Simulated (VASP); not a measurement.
# MnRh (Pm-3m) in VASP: a series of runs, part 2 of 2

VASP 6.6.1.

## 5. Single point, PBEsol, collinear spin, ferromagnetic start (13.33 Å³/atom)

This run uses another cell than the first one, of 13.33 Å³/atom.

Input file INCAR:

```
PREC = Accurate ; ENCUT = 520
EDIFF = 1E-6 ; ISMEAR = 0
SIGMA = 0.15 ; LREAL = F
LASPH = T ; NELM = 150
ALGO = Fast ; ISIF = 2
LWAVE = F ; LCHARG = F
ISPIN = 2 ; MAGMOM = 1.05 0.3
LORBIT = 11 ; NUPDOWN = 1.35
LMAXMIX = 4 ; GGA = PS
NBANDS = 25
```

Input file KPOINTS:

```
regular mesh
0
Gamma
  16 16 16
```

Input file POSCAR:

```
MnRh
1.0
    2.9874929526      0.0000000000      0.0000000000
    0.0000000000      2.9874929526      0.0000000000
    0.0000000000      0.0000000000      2.9874929526
Mn Rh
1 1
Direct
    0.0000000000      0.0000000000      0.0000000000
    0.5000000000      0.5000000000      0.5000000000
```

Potentials or basis: VASP PAW PBE potentials, release 64 (Mn_pv, Rh_pv).

The run is started by

```bash
$ cat potpaw_PBE.64/Mn_pv/POTCAR potpaw_PBE.64/Rh_pv/POTCAR > POTCAR
$ mpirun -np 1 vasp_std > vasp.out
```

OUTCAR:

```text
PREC = Accurate
   ENCUT = 520
   EDIFF = 1E-6
   ISMEAR = 0
   LREAL = F
   LASPH = T
   NELM = 150
   ISIF = 2
   ISPIN = 2
   LORBIT = 11
   NUPDOWN = 1.35
   GGA = PS

 ion  position               nearest neighbor table
   1  0.000  0.000  0.000-   2 2.59   2 2.59   2 2.59   2 2.59   2 2.59   2 2.59   2 2.59   2 2.59

   2  0.500  0.500  0.500-   1 2.59   1 2.59   1 2.59   1 2.59   1 2.59   1 2.59   1 2.59   1 2.59

  LATTYP: Found a simple cubic cell.
 ALAT       =     2.9874929526

  Lattice vectors:

 A1 = (   2.9874929526,   0.0000000000,   0.0000000000)
 A2 = (   0.0000000000,   2.9874929526,   0.0000000000)
 A3 = (   0.0000000000,   0.0000000000,   2.9874929526)

Analysis of symmetry for initial positions (statically):
=====================================================================
 Subroutine PRICEL returns:
 Original cell was already a primitive cell.

 Routine SETGRP: Setting up the symmetry group for a
 simple cubic supercell.

 Subroutine GETGRP returns: Found 48 space group operations
[... 863 lines left out ...]

 spin component 2

 k-point     1 :       0.0000    0.0000    0.0000
  band No.  band energies     occupation
      1     -36.8837      1.00000
      2     -36.8837      1.00000
      3     -36.8837      1.00000
      4     -36.3942      1.00000
      5     -36.3942      1.00000
      6     -36.3942      1.00000
[... 661 lines left out ...]
     24      28.7687      0.00000
     25      30.2256      0.00000

 [... further k-points ...]
[... 5 lines left out ...]
  --------------------------------------------------------------------------------------
  -------------------------------------------------------------------------------------
  Total       -2.2324400     -2.2324400     -2.2324400      0.0000000      0.0000000     -0.0000000
  in kB     -134.1435239   -134.1435239   -134.1435239      0.0000000      0.0000000     -0.0000000
  external PRESSURE =    -134.1435239 kB  Pullay stress =       0.0000000 kB

 VOLUME and BASIS-vectors are now :
 -----------------------------------------------------------------------------
  energy-cutoff  :      520.00
  volume of cell :       26.66
      direct lattice vectors                 reciprocal lattice vectors
     2.987492953  0.000000000  0.000000000     0.334728823  0.000000000  0.000000000
     0.000000000  2.987492953  0.000000000     0.000000000  0.334728823  0.000000000
     0.000000000  0.000000000  2.987492953     0.000000000  0.000000000  0.334728823

 POSITION                                       TOTAL-FORCE (eV/Angst)
 -----------------------------------------------------------------------------------
      0.00000      0.00000      0.00000         0.000000      0.000000      0.000000
      1.49375      1.49375      1.49375         0.000000      0.000000      0.000000
 -----------------------------------------------------------------------------------
    total drift:                                0.000000      0.000000     -0.000000

  FREE ENERGIE OF THE ION-ELECTRON SYSTEM (eV)
  ---------------------------------------------------
  free  energy   TOTEN  =       -17.1641367401 eV

  energy  without entropy=      -17.1016830300  energy(sigma->0) =      -17.13290989

 total charge

# of ion       s       p       d       tot
------------------------------------------
    1        0.352   6.291   5.044  11.687
    2        0.414   6.299   7.082  13.795
--------------------------------------------------
tot          0.766  12.590  12.126  25.482

 magnetization (x)

# of ion       s       p       d       tot
------------------------------------------
    1        0.002   0.002   1.574   1.578
    2       -0.017  -0.023  -0.207  -0.247
--------------------------------------------------
tot         -0.016  -0.021   1.367   1.331
```

stdout:

```text
POSCAR found type information on POSCAR MnRh
 POSCAR found :  2 types and       2 ions
 scaLAPACK will be used
 -----------------------------------------------------------------------------
|                                                                             |
|                                                                             |
|     You enforced a specific xc type in the INCAR file but a different       |
|     I HOPE YOU KNOW WHAT YOU ARE DOING!                                     |
|                                                                             |
 -----------------------------------------------------------------------------

 LDA part: xc-table for (Slater+PW92), standard interpolation
 POSCAR, INCAR and KPOINTS ok, starting setup
 FFT: planning ... GRIDC
 FFT: planning ... GRID_SOFT
 FFT: planning ... GRID
 WAVECAR not read
 entering main loop
```

Wall time 2.5 min (1 thread of Intel Xeon 8259CL, shared host); peak memory 0.28 GiB.

What came out:

- Free energy: -17.1641 eV
- Pressure: -13.4 GPa
- Net moment: 1.35 μB per cell
- Site moments: Mn +1.58; Rh -0.25 μB
- Valence electrons inside the program's atomic spheres: Mn 11.69; Rh 13.79

Caveat: the cell stands under tension; the PAW data sets were made with another functional, which shifts forces and pressure a little; the total moment is fixed, so each spin has its own Fermi level and the state may be an excited one.

## 6. Summary

```csv
fixed moment (μB),cell,pressure (GPa),moment (μB)
1.8,"a = 3.164 Å, 2 atoms",-29.3,1.80
4.5,"a = 3.164 Å, 2 atoms",-21.1,4.50
0.45,"a = 2.987 Å, 2 atoms",-17.9,0.45
1.35,"a = 2.987 Å, 2 atoms",-13.4,1.35
```

Alike in all rows: task single point; level PBEsol; potentials or basis VASP PAW PBE potentials, release 64 (Mn_pv, Rh_pv); spin collinear, ferromagnetic start; k mesh 16 × 16 × 16; cutoff (eV) 520; smearing gaussian 0.15 eV.

Caveats: the cell stands under tension; the PAW data sets were made with another functional, which shifts forces and pressure a little; the total moment is fixed, so each spin has its own Fermi level and the state may be an excited one.

Absolute energies hang on the potentials; compare differences alone.
